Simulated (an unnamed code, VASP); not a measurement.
**Cr2CdS4: VASP beside the unnamed code**

One calculation is typed for both programs; each brings its own data sets and cutoff. How far apart do they land? The cell is taken from a series of VASP runs on this material, whose earlier steps may have relaxed, scaled or displaced it; both programs get it as it stands.

Method: plane waves, with VASP 6.6.1 beside it; single point at PBE, DFT+U, in the unnamed code.

In doubt: warnings of the run leave room for a lower electronic state, so energies may not be the lowest and differences between runs may mislead.

### Step 1. Starting point

Symmetry: Fd-3m, No. 227, cubic system. The conventional cell has a = 10.217 Å, b = 10.217 Å, c = 10.217 Å, α = 90.00°, β = 90.00°, γ = 90.00°. Nearest to Cr lie 6 S at 2.42 Å. Nearest to Cd lie 4 S at 2.47 Å. Nearest to S lie 3 Cr at 2.42 Å and 1 Cd at 2.47 Å. Farther neighbours and most contacts between anions are not listed.

### Step 2. The unnamed code: single point, PBE, DFT+U

The unnamed code runs on its default PAW (the set named soft_2) files.

With cell and atoms fixed, the geometry can't cause a difference; cores, projectors, grids and the points listed under the comparison can.

input.yaml reads:

```yaml
crystal:
  lattice:
    - [0.0, 5.1087, 5.1087]
    - [5.1087, 0.0, 5.1087]
    - [5.1087, 5.1087, 0.0]
  atoms:
    - { symbol: Cr, position: [0.625, 0.625, 0.625], spin: 3.0 }
    - { symbol: Cr, position: [0.125, 0.625, 0.625], spin: 3.0 }
    - { symbol: Cr, position: [0.625, 0.625, 0.125], spin: -3.0 }
    - { symbol: Cr, position: [0.625, 0.125, 0.625], spin: -3.0 }
    - { symbol: Cd, position: [0.0, 0.0, 0.0] }
    - { symbol: Cd, position: [0.25, 0.25, 0.25] }
    - { symbol: S, position: [0.3893, 0.3893, 0.3893] }
    - { symbol: S, position: [0.4179, 0.8607, 0.8607] }
    - { symbol: S, position: [0.3893, 0.3893, 0.8321] }
    - { symbol: S, position: [0.8607, 0.4179, 0.8607] }
    - { symbol: S, position: [0.8321, 0.3893, 0.3893] }
    - { symbol: S, position: [0.8607, 0.8607, 0.8607] }
    - { symbol: S, position: [0.3893, 0.8321, 0.3893] }
    - { symbol: S, position: [0.8607, 0.8607, 0.4179] }
hamiltonian:
  xc: pbe
  pseudopotentials: { kind: paw }
  hubbard: { sites: [{ species: Cr, l: d, u_eff: 3.5 }] }
magnetization:
  spin_polarized: true
kpoints:
  mp_grid: { grid: [6, 6, 6] }
scf:
  occupations: { method: fermi_dirac, width: 0.1 }
  n_extra_bands: 15
output:
  forces: true
  stress: true
  eigenvalues: true
```

Started as:

```console
> dft run input.yaml --threads 4 --pin off --max-ram 9216MiB --backend cpu --events-out ev --progress --plain --runs-dir out
```

Numbers of over 12 decimals in the logs are rounded to 6 here.

Log:

```text
Cr: projections on atomic orbitals take those of the free atom [Ne] 3s2 3p6 3d5 4s1, of charge +0.00 (hamiltonian.pseudopotentials.projection_atoms); the dataset's partial waves leave at most 7.0e-7 of an orbital's norm unspanned inside its sphere
Cd: projections on atomic orbitals take those of the free atom [Ar 3d10] 4s2 4p6 4d10 5s2, of charge +0.00 (hamiltonian.pseudopotentials.projection_atoms); the dataset's partial waves leave at most 1.3e-5 of an orbital's norm unspanned inside its sphere
S: projections on atomic orbitals take those of the free atom [Ne] 3s2 3p4, of charge +0.00 (hamiltonian.pseudopotentials.projection_atoms); the dataset's partial waves leave at most 1.6e-7 of an orbital's norm unspanned inside its sphere
scf.n_extra_bands = 15 over 72 filled bands (N_el = 144.0): the run solves 87 bands
Engine: dft, x86_64-unknown-linux-gnu
Pseudopotentials: kind: paw
Pseudopotential: Cr, paw, valence charge 14, recommended cutoff 420 eV (normal), Cr.paw
Pseudopotential: Cd, paw, valence charge 20, recommended cutoff 420 eV (normal), Cd.paw
Pseudopotential: S, paw, valence charge 6, recommended cutoff 420 eV (normal), S.paw
Functional definition: PBE
  parameter kappa = 0.804
  parameter beta = 0.066725
  exchange = pbe_x(kappa = kappa, mu = beta*pi^2/3)
  correlation = pbe_c(beta = beta)
Crystal: 14 atoms, lattice volume = 266.662 Å³
Basis set: ecut = 420 eV, 5161 PW (Γ), exchange–correlation on 100×100×100 points (8 copies of the dense FFT grid, shifted against one another)
Bands: 87, of which v1, the nominal top of the filled ones, is band 72 counted from 1 (71 counted from 0)
Symmetry: 8 space group operations
Space group: Imma (ITA 74), of the structure as read, at distance tolerance 6.4e-5 Å
Magnetic group: BNS 141.555 (UNI 1215), of the structure as read, at distance tolerance 6.4e-5 Å
k-points: 46 of 216
Non-local potential: Cr, projectors of the file, l = 0: 3, l = 1: 2, l = 2: 3, l = 3: 1
Non-local potential: Cd, projectors of the file, l = 0: 3, l = 1: 2, l = 2: 2, l = 3: 1
Non-local potential: S, projectors of the file, l = 0: 2, l = 1: 2, l = 2: 2
PAW form: soft (Blöchl's): semilocal exchange-correlation on the pseudo side does not see the compensation charge
PAW one-centre angular grid: Cr, 590 points (default); XC on 64 Gauss nodes
PAW one-centre angular grid: Cd, 590 points (default); XC on 64 Gauss nodes
PAW one-centre angular grid: S, 110 points (default); XC on 64 Gauss nodes
Initial density: superposition of atomic densities (chi_scale 0.1, normalization cell, long waves kept (reshape's long-wave potential 0.03 eV rms))
Starting moments: Σ|m| = 12 μB on 4 of 14 sites
Starting magnetic order: altermagnet, d-wave, planar spin-momentum locking; spin-degenerate planes through Γ normal to [1 -1 1], [1 1 -1] of the run's lattice
Initial wavefunctions: pseudopotential atomic-orbital guess
Functional: x = pbe(κ = 0.804, μ = 0.219515), c = pbe(β = 0.066725)
SCF iter   1: F=—  HF=-37235.307165 eV  |F-HF|=—  |Δ(HF+E_count)|=         —  Δρ=3.47e-2 (↑3.47e-2 ↓3.47e-2)  dr2=8.27e0  dr2_m=9.39e-1  M=0.000 μB ∫|m|=14.135 μB  β_m=1.00  ethr=3.10e-3  ⟨swp⟩=5.9  Hψ=28765  notcnv=0
preconditioner: auto → Resta (q_TF=auto, 2.462 Å⁻¹)  ε∞=7.4  [insulator: Δε(μ)=0.675 eV  Ē_g=8.833 eV  σ=0.100 eV  W_gap=0.93  n_scr=64 (ndim 8)  ℏωp=22.3 eV  f_vac=0.001  D(μ)=0.14/eV (n_scr^D=0)  ε∞_Penn≈7.4]
spin=Collinear: Resta preconditioning applied to the charge; magnetization (m = ρ↑ − ρ↓) channel mixes plain (no charge-response kernel on spin).
SCF iter   2: F=—  HF=-37236.939094 eV  |F-HF|=—  |Δ(HF+E_count)|=    1.63e0  Δρ=1.55e-2 (↑1.55e-2 ↓1.55e-2)  dr2=1.81e0  dr2_m=1.08e-1  M=-0.000 μB ∫|m|=15.063 μB  β_m=1.00  ethr=3.10e-3  ⟨swp⟩=2.6  Hψ=16924  notcnv=0  defer=246
SCF iter   3: F=—  HF=-37237.252000 eV  |F-HF|=—  |Δ(HF+E_count)|=   3.13e-1  Δρ=8.19e-3 (↑8.19e-3 ↓8.19e-3)  dr2=6.15e-1  dr2_m=4.04e-3  M=0.000 μB ∫|m|=15.183 μB  β_m=1.00  ethr=1.26e-3  ⟨swp⟩=2.2  Hψ=10446  notcnv=0  defer=236
SCF iter   4: F=—  HF=-37237.537673 eV  |F-HF|=—  |Δ(HF+E_count)|=   2.86e-1  Δρ=2.50e-3 (↑2.50e-3 ↓2.50e-3)  dr2=5.71e-2  dr2_m=6.60e-4  M=-0.000 μB ∫|m|=15.122 μB  β_m=0.30  ethr=4.27e-4  ⟨swp⟩=2.3  Hψ=12732  notcnv=0  defer=236
SCF iter   5: F=—  HF=-37237.768644 eV  |F-HF|=—  |Δ(HF+E_count)|=   2.31e-1  Δρ=1.36e-3 (↑1.36e-3 ↓1.36e-3)  dr2=9.51e-3  dr2_m=2.40e-3  M=0.000 μB ∫|m|=15.010 μB  β_m=0.30  ethr=3.97e-5  ⟨swp⟩=2.3  Hψ=14888  notcnv=0  defer=226
SCF iter   6: F=—  HF=-37237.900002 eV  |F-HF|=—  |Δ(HF+E_count)|=   1.31e-1  Δρ=1.48e-3 (↑1.48e-3 ↓1.48e-3)  dr2=6.11e-3  dr2_m=4.07e-3  M=0.000 μB ∫|m|=14.911 μB  β_m=0.30  ethr=6.60e-6  ⟨swp⟩=2.1  Hψ=11272  notcnv=0  defer=206
SCF iter   7: F=—  HF=-37237.977215 eV  |F-HF|=—  |Δ(HF+E_count)|=   7.72e-2  Δρ=1.30e-3 (↑1.30e-3 ↓1.30e-3)  dr2=6.41e-3  dr2_m=2.67e-3  M=-0.000 μB ∫|m|=14.854 μB  β_m=0.30  ethr=4.24e-6  ⟨swp⟩=2.1  Hψ=15188  notcnv=0  defer=206
SCF iter   8: F=—  HF=-37238.017680 eV  |F-HF|=—  |Δ(HF+E_count)|=   4.05e-2  Δρ=1.76e-3 (↑1.76e-3 ↓1.76e-3)  dr2=5.52e-3  dr2_m=6.55e-3  M=-0.000 μB ∫|m|=14.743 μB  β_m=0.30  ethr=4.24e-6  ⟨swp⟩=2.2  Hψ=13830  notcnv=0  defer=198
[...]
SCF iter  15: F=—  HF=-37238.081687 eV  |F-HF|=—  |Δ(HF+E_count)|=   1.85e-3  Δρ=8.11e-4 (↑8.11e-4 ↓8.11e-4)  dr2=9.07e-5  dr2_m=1.59e-3  M=0.000 μB ∫|m|=14.439 μB  β_m=0.30  ethr=1.04e-8  ⟨swp⟩=2.7  Hψ=14930  notcnv=0  defer=178
Mixer restart at iter 15: flushing history
spin-set hold released at iteration 15 (site moments' squared step at or under half its running peak, from the soft ceiling on): the magnetisation degrees of freedom join the quasi-Newton model from the next iteration; the mixer history was flushed
SCF iter  16: F=—  HF=-37238.083071 eV  |F-HF|=—  |Δ(HF+E_count)|=   1.38e-3  Δρ=7.17e-4 (↑7.17e-4 ↓7.17e-4)  dr2=9.40e-5  dr2_m=1.24e-3  M=0.000 μB ∫|m|=14.415 μB  β_m=0.35  ethr=1.04e-8  ⟨swp⟩=2.4  Hψ=14692  notcnv=0  defer=178
SCF iter  17: F=—  HF=-37238.085921 eV  |F-HF|=—  |Δ(HF+E_count)|=   2.85e-3  Δρ=3.36e-4 (↑3.36e-4 ↓3.36e-4)  dr2=4.19e-6  dr2_m=2.74e-4  M=0.000 μB ∫|m|=14.334 μB  β_m=0.62  ethr=1.04e-8  ⟨swp⟩=3.0  Hψ=18854  notcnv=0  defer=172
SCF iter  18: F=—  HF=-37238.086611 eV  |F-HF|=—  |Δ(HF+E_count)|=   6.90e-4  Δρ=9.50e-5 (↑9.50e-5 ↓9.50e-5)  dr2=3.14e-5  dr2_m=1.54e-5  M=-0.000 μB ∫|m|=14.269 μB  β_m=0.62  ethr=2.91e-9  ⟨swp⟩=3.0  Hψ=19494  notcnv=0  defer=152
SCF iter  19: F=—  HF=-37238.086615 eV  |F-HF|=—  |Δ(HF+E_count)|=   4.24e-6  Δρ=3.33e-5 (↑3.33e-5 ↓3.33e-5)  dr2=1.35e-5  dr2_m=3.43e-7  M=0.000 μB ∫|m|=14.263 μB  β_m=0.66  ethr=2.91e-9  ⟨swp⟩=2.5  Hψ=14712  notcnv=0  defer=152
SCF iter  20: F=—  HF=-37238.086616 eV  |F-HF|=—  |Δ(HF+E_count)|=   6.03e-7  Δρ=1.39e-5 (↑1.39e-5 ↓1.39e-5)  dr2=2.16e-6  dr2_m=9.06e-8  M=-0.000 μB ∫|m|=14.264 μB  β_m=0.69  ethr=2.91e-9  ⟨swp⟩=2.0  Hψ=10545  notcnv=0  defer=152
SCF iter  21: F=-37238.086616 eV  HF=-37238.086616 eV  |F-HF|=6.76e-9  |Δ(HF+E_count)|=   1.12e-7  Δρ=1.34e-6 (↑1.34e-6 ↓1.34e-6)  dr2=1.86e-8  dr2_m=2.21e-9  M=0.000 μB ∫|m|=14.264 μB  ethr=6.94e-11  ⟨swp⟩=9.5  Hψ=31976  notcnv=0
SCF 1 converged in 21 iterations: F = -37238.086616 eV  dr2 = 1.86e-8
  greatest PAW one-centre occupation: 1.000 electrons in one spin orbital (limit 2), on the Cd atom at site 5 (counted from 0), in its partial waves of l = 0
WARN: an SCF from ferromagnetic starting moments (-3.09, -3.09, -3.09, -3.09, 0.00, 0.00, 0.00, 0.00, 0.00, 0.00, 0.00, 0.00, 0.00, 0.00 Bohr magnetons, atom by atom) was not made, by what the run has read of turns of its moments that order reads lower: the deck asks for what bars it, or types moments that do (magnetization.spin_polarized, in the input reference, names some of the keys), or the run goes by scf.lower_state_search: light, the default, which as a rule tries one only behind a close that has lost an order of both signs, or on which an open d or half-filled 4f shell of a PAW file has lost a moment that was set nearer to Hund's than to what is left; [rest of the remark cut]
SCF converged after 21 iterations
Magnetization: 0.0000 μB (72.0000 up, 72.0000 down)
Absolute magnetization: 14.2672 μB (∫|ρ↑−ρ↓|, with the PAW one-centre terms)
Spin contamination: 6.4636 ħ² per cell (⟨S²⟩ above its minimum at these occupations)
Per-site moments (μB) at R_I (Å): [(2.874185, 0.997049), (2.874185, 0.997049), (-2.874185, 0.997049), (-2.874185, 0.997049), (-1.0640304933583157e-10, 1.016895), (-1.0640277914634376e-10, 1.016895), (0.042950, 0.997049), (0.042950, 0.997049), (-0.042950, 0.997049), (-0.042950, 0.997049), (0.042950, 0.997049), (0.042950, 0.997049), (-0.042950, 0.997049), (-0.042950, 0.997049)]
Free energy (F): -37238.086616 eV
Harris-Foulkes:  -37238.086616 eV  (|F-HF|=6.76e-9)
Internal energy: -37238.085566 eV  (E = F + TS)
E sigma→0 (E₀):  -37238.086091 eV
Entropy (-TS):   -0.001050 eV (-0.075 meV/atom)
Fermi energy:    9.087524 eV
--- Per-component energies (eV) ---
  E_band       = -2037.524995
  E_kinetic    = 3235.504753
  E_local      = -16183.320661  (includes V_loc(G=0)·N_el)
  E_nonlocal   = 619.243413
  E_hartree    = 7122.944051
  E_xc         = -1689.090539
  E_vxc        = -1855.151365  (∫ρ·V_xc dr)
  E_hubbard    = 7.585216  (on-site DFT+U / exact-exchange correction)
  E_vhub       = -17.421033  (the Hubbard potential's part of the band-sum identity)
  E_paw        = -17755.447952  (= ΣΔE_a)
  E_vpaw       = -2082.260430  (= ΣTr[D̂ρ^β])
  E_aug_tail   = 0.001598  (compensation charges beyond the density's cutoff)
  E_ewald      = -12595.505444
  E_smearing   = -0.001050  (= −TS)
  E_closure    = 0.000000  (closes the sum)
  Σ components = -37238.086616   (vs F -37238.086616, Δ=0.00e0)
--- Forces (eV/Å), atoms counted from 1 ---
  atom   1  Cr     0.00000000    -0.00000000    -0.00000000
  atom   2  Cr     0.00000000    -0.00000000     0.00000000
  atom   3  Cr    -0.00000000     0.00000000     0.00000000
  atom   4  Cr    -0.00000000     0.00000000     0.00000000
  atom   5  Cd    -0.00000004     0.00000000    -0.00000000
  atom   6  Cd     0.00000004    -0.00000000     0.00000000
  atom   7  S     -0.00420663     0.03015880     0.03015880
  atom   8  S      0.00420663     0.03015880     0.03015880
  atom   9  S      0.00420665    -0.03015879     0.03015879
  atom  10  S     -0.00420665    -0.03015879     0.03015879
  atom  11  S     -0.00420663    -0.03015880    -0.03015880
  atom  12  S      0.00420663    -0.03015880    -0.03015880
  atom  13  S      0.00420665     0.03015879    -0.03015879
  atom  14  S     -0.00420665     0.03015879    -0.03015879
  max |Σ_I F_I| component: 1.39e-17 eV/Å
--- Stress (GPa, compression-positive) ---
        4.887557       0.000000      -0.000000
        0.000000       4.644515      -0.000000
       -0.000000      -0.000000       4.644515
  P = ⅓ Tr σ = 4.7255 GPa (47.255 kbar)
--- Band table (eV; the first three rows and the last of 92) ---
  k-point 0 ↑: bands = [... 68 lower, 7.3557, 8.4734, 8.4775, 8.4831, 10.5933, 10.6098, 10.6654, 10.8957, ... 11 higher]
  k-point 1 ↑: bands = [... 68 lower, 7.4105, 8.0430, 8.4142, 8.4264, 10.4598, 10.5662, 10.6346, 10.7978, ... 11 higher]
  k-point 2 ↑: bands = [... 68 lower, 7.4193, 7.6044, 8.2205, 8.2580, 10.2016, 10.4691, 10.5161, 10.7365, ... 11 higher]
  k-point 45 ↓: bands = [... 68 lower, 7.4772, 7.4914, 7.8304, 7.8436, 10.0129, 10.1696, 10.4744, 10.4859, ... 11 higher]
Occupation matrices written to <dir>
```

The job ended after 63 s (4 threads of Intel Xeon at 2.60GHz (Ice Lake), shared host; peak memory 2.5 GiB).

The run ends at a pressure of 4.73 GPa, with forces up to 0.043 eV/Å.

(Continued in part 2 of 2.)

[Lines on the potential files, build, host, timing and source positions are cut from VASP's logs without a mark.]

[Logs are printed without paths, hosts, clocks, repeated set-up lines and the standing remarks that a program may print on its own settings, such as how far it seeks lower states.]

[Hosts, paths, dates, database ids (printed as entryN), source tags and the programs' standing remarks are cut or masked in the printed files.]
